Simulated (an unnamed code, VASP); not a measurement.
**CrTe in two plane-wave programs**

One calculation is typed for both programs; each brings its own data sets and cutoff. How far apart do they land?

Calculated with the unnamed code; plane waves, with VASP 6.6.1 beside it; single point at HSE06.

## 1. The starting structure

Symmetry: P6_3/mmc, No. 194, hexagonal system. The conventional cell has a = 3.981 Å, b = 3.981 Å, c = 6.211 Å, α = 90.00°, β = 90.00°, γ = 120.00°. Nearest to Te lie 6 Cr at 2.77 Å. Cr has 6 Te at 2.77 Å and 2 Cr at 3.11 Å nearest. Farther neighbours and most contacts between anions are not listed.

## 2. VASP: single point, HSE06

With cell and atoms fixed, the geometry can't cause a difference; cores, projectors, grids and the points listed under the comparison can.

Lines of VASP's logs that name or quote its potential files are left out.

INCAR

```
SYSTEM = CrTe
PREC = Accurate
ENCUT = 400
EDIFF = 1E-06
NELM = 150
ISMEAR = 1
SIGMA = 0.15
LREAL = .FALSE.
ALGO = Normal
LHFCALC = .TRUE.
AEXX = 0.25
GGA = PE
HFSCREEN = 0.2
LASPH = .TRUE.
NBANDS = 26
ISPIN = 2
MAGMOM = 0 0 3 3
LMAXMIX = 4
PRECFOCK = Fast
LORBIT = 11
LWAVE = .FALSE.
LCHARG = .FALSE.
KPAR = 4
```

POSCAR

```
CrTe
1.0
    3.9810000000      0.0000000000      0.0000000000
   -1.9905000000      3.4476471325      0.0000000000
    0.0000000000      0.0000000000      6.2110000000
Te Cr
2 2
Direct
    0.6666666667      0.3333333333      0.7500000000
    0.3333333333      0.6666666667      0.2500000000
    0.0000000000      0.0000000000      0.5000000000
    0.0000000000      0.0000000000      0.0000000000
```

KPOINTS

```
Automatic mesh
0
Gamma
7 7 4
0 0 0
```

PAW data sets: Te and Cr_pv (PBE family, release 64).

Run with:

```sh
> mpirun -np 4 vasp_std
```

Numbers of over 12 decimals in the logs are rounded to 6 here.

The program printed:

```text
[banner, memory and clock lines left out]
running    4 mpi-ranks, on    1 nodes
 distrk:  each k-point on    1 cores,    4 groups
 distr:  one band on    1 cores,    1 groups

 POSCAR found type information on POSCAR TeCr
 POSCAR found :  2 types and       4 ions
 LDA part: xc-table for (Slater+PW92), standard interpolation
 found WAVECAR, reading the header
 POSCAR, INCAR and KPOINTS ok, starting setup
 FFT: planning ... GRIDC
 FFT: planning ... GRID_SOFT
 FFT: planning ... GRID
 reading WAVECAR
 the WAVECAR file was read successfully
 initial charge from wavefunction
 entering main loop
       N       E                     dE             d eps       ncg     rms          rms(c)
DAV:   1    -0.350412910943E+02   -0.35041E+02   -0.32055E+00  2994   0.126E+01    0.168E+01
DAV:   2    -0.352980781973E+02   -0.25679E+00   -0.34969E-01  2936   0.407E+00    0.108E+01
DAV:   3    -0.353081964619E+02   -0.10118E-01   -0.82667E-02  2808   0.269E+00    0.669E+00
DAV:   4    -0.353105200211E+02   -0.23236E-02   -0.97339E-03  2904   0.547E-01    0.408E+00
DAV:   5    -0.353103148039E+02    0.20522E-03   -0.27453E-03  2988   0.299E-01    0.246E+00
DAV:   6    -0.353105722713E+02   -0.25747E-03   -0.82313E-04  3004   0.166E-01    0.152E+00
DAV:   7    -0.353105994446E+02   -0.27173E-04   -0.19772E-04  3134   0.101E-01    0.920E-01
DAV:   8    -0.353106304211E+02   -0.30977E-04   -0.45520E-05  2940   0.365E-02    0.556E-01
DAV:   9    -0.353106328352E+02   -0.24140E-05   -0.11442E-05  3002   0.231E-02    0.332E-01
DAV:  10    -0.353106364040E+02   -0.35689E-05   -0.37523E-06  2308   0.126E-02    0.200E-01
DAV:  11    -0.353106374210E+02   -0.10170E-05   -0.11170E-06  1782   0.750E-03    0.120E-01
DAV:  12    -0.353106381845E+02   -0.76355E-06   -0.53825E-07  1418   0.533E-03
   1 F= -.35310638E+02 E0= -.35311042E+02  d E =0.121087E-02  mag=     7.9997
```

Parts of OUTCAR (step 2):

```text
ion  position               nearest neighbor table
   1  0.667  0.333  0.750-   3 2.77   4 2.77   3 2.77   4 2.77   3 2.77   4 2.77
   2  0.333  0.667  0.250-   3 2.77   4 2.77   3 2.77   4 2.77   3 2.77   4 2.77
   3  0.000  0.000  0.500-   1 2.77   2 2.77   1 2.77   2 2.77   1 2.77   2 2.77   4 3.11   4 3.11

  LATTYP: Found a hexagonal cell.
 ALAT       =     3.9810000000
 C/A-ratio  =     1.5601607636

 Subroutine GETGRP returns: Found 24 space group operations
 (whereof 12 operations were pure point group operations)

The static configuration has the point symmetry D_3d.
 The point group associated with its full space group is D_6h.

 Found     24 irreducible k-points:

   k-points           NKPTS =     24   k-points in BZ     NKDIM =    196   number of bands    NBANDS=     26

   dimension x,y,z NGX =    28 NGY =   28 NGZ =   42
   dimension x,y,z NGXF=    56 NGYF=   56 NGZF=   84

   ENCUT  =  400.0 eV  29.40 Ry    5.42 a.u.   6.49  6.49 10.13*2*pi/ulx,y,z

   NELECT =      36.0000    total number of electrons

 k-points in reciprocal lattice and weights: Automatic mesh
   0.00000000  0.00000000  0.00000000       0.005
   0.14285714  0.00000000  0.00000000       0.031
   0.28571429  0.00000000  0.00000000       0.031
   0.42857143  0.00000000  0.00000000       0.031
   0.14285714  0.14285714  0.00000000       0.031
   0.28571429  0.14285714  0.00000000       0.061
   0.42857143  0.14285714  0.00000000       0.031
   0.28571429  0.28571429  0.00000000       0.031
   0.00000000  0.00000000  0.25000000       0.010
[...]
0.42857143  0.14285714  0.50000000       0.031
   0.28571429  0.28571429  0.50000000       0.031

  exchange ACFDT corr.  =         0.00000000  see jH, gK, PRB 81, 115126

 average (electrostatic) potential at core
       1 -82.3762       2 -82.3762       3 -60.7636       4 -60.7636

 E-fermi :   8.7349

 spin component 1
 k-point     1 :       0.0000    0.0000    0.0000
  band No.  band energies     occupation
    ...
     18       6.5087      1.00000
     19       7.2194      1.00000
     20       7.4808      1.00000
     21       7.4808      1.00000
     22       8.3079      1.00021
     23      10.8648     -0.00000
     24      10.8648     -0.00000
     25      11.4082     -0.00000
     26      12.3389      0.00000

 k-point     2 :       0.1429    0.0000    0.0000
  band No.  band energies     occupation
    ...
     17       6.1905      1.00000
     18       6.5052      1.00000
     19       6.5613      1.00000
     20       7.1693      1.00000
     21       7.2772      1.00000
     22       8.9898     -0.01857
     23       9.5564     -0.00000
     24      10.7373     -0.00000
     25      12.5250      0.00000
     26      13.6541      0.00000

 k-point     3 :       0.2857    0.0000    0.0000
  band No.  band energies     occupation
    ...
     18       6.0049      1.00000
     19       6.5044      1.00000
     20       6.6134      1.00000
     21       6.9351      1.00000
     22       8.4393      1.00879
     23       9.5898     -0.00000
     24      10.8450     -0.00000
     25      12.3733      0.00000
     26      13.1949      0.00000

 k-point     4 :       0.4286    0.0000    0.0000
  band No.  band energies     occupation
    ...
     18       5.8790      1.00000
     19       5.9070      1.00000
     20       6.3945      1.00000
     21       6.5196      1.00000
     22       7.9821      1.00000
     23       9.1982     -0.00006
     24      11.0382     -0.00000
     25      12.1480      0.00000
     26      12.7396      0.00000

 k-point     5 :       0.1429    0.1429    0.0000
  band No.  band energies     occupation
    ...
     17       6.0092      1.00000
     18       6.0099      1.00000
     19       6.4899      1.00000
     20       6.8215      1.00000
     21       7.0621      1.00000
     22       9.4365     -0.00000
     23       9.5512     -0.00000
     24       9.6220     -0.00000
     25      13.1591      0.00000
     26      13.9001      0.00000

 k-point     6 :       0.2857    0.1429    0.0000
  band No.  band energies     occupation
    ...
     18       5.9171      1.00000
     19       6.2572      1.00000
     20       6.4320      1.00000
     21       6.8150      1.00000
     22       8.4808      1.01881
     23       9.3162     -0.00000
     24       9.6419     -0.00000
     25      11.8400      0.00000
     26      13.6358      0.00000

  energy-cutoff  :      400.00
  volume of cell :       85.25
      direct lattice vectors                 reciprocal lattice vectors
     3.981000000  0.000000000  0.000000000     0.251193168  0.145026443  0.000000000
    -1.990500000  3.447647133  0.000000000     0.000000000  0.290052886  0.000000000
     0.000000000  0.000000000  6.211000000     0.000000000  0.000000000  0.161004669

 POSITION                                       TOTAL-FORCE (eV/Angst)
 -----------------------------------------------------------------------------------
      1.99050      1.14922      4.65825         0.000000      0.000000      0.000000
     -0.00000      2.29843      1.55275        -0.000000     -0.000000     -0.000000
      0.00000      0.00000      3.10550        -0.000000      0.000000     -0.000000
      0.00000      0.00000      0.00000         0.000000      0.000000     -0.000000
 -----------------------------------------------------------------------------------
    total drift:                                0.000001     -0.000004     -0.000001

  FREE ENERGIE OF THE ION-ELECTRON SYSTEM (eV)
  ---------------------------------------------------
  free  energy   TOTEN  =       -35.3106381845 eV

  energy  without entropy=      -35.3118490510  energy(sigma->0) =      -35.31104181

 total charge
# of ion       s       p       d       tot
------------------------------------------
    1        1.325   2.246   0.049   3.621
    2        1.325   2.246   0.049   3.621
    3        0.232   6.195   4.230  10.657
    4        0.232   6.195   4.230  10.657
--------------------------------------------------
tot          3.115  16.882   8.559  28.555

 magnetization (x)
# of ion       s       p       d       tot
------------------------------------------
    1        0.004  -0.233   0.029  -0.200
    2        0.004  -0.233   0.029  -0.200
    3        0.048   0.040   3.784   3.873
    4        0.048   0.040   3.784   3.873
--------------------------------------------------
tot          0.105  -0.386   7.626   7.345

[... 6 further parts left out ...]
```

[end of part 1 of 2]

[Lines on the potential files, build, host, timing and source positions are cut from VASP's logs without a mark.]

[Logs are printed without paths, hosts, clocks, repeated set-up lines and the standing remarks that a program may print on its own settings, such as how far it seeks lower states.]

[Hosts, paths, dates, database ids (printed as entryN), source tags and the programs' standing remarks are cut or masked in the printed files.]
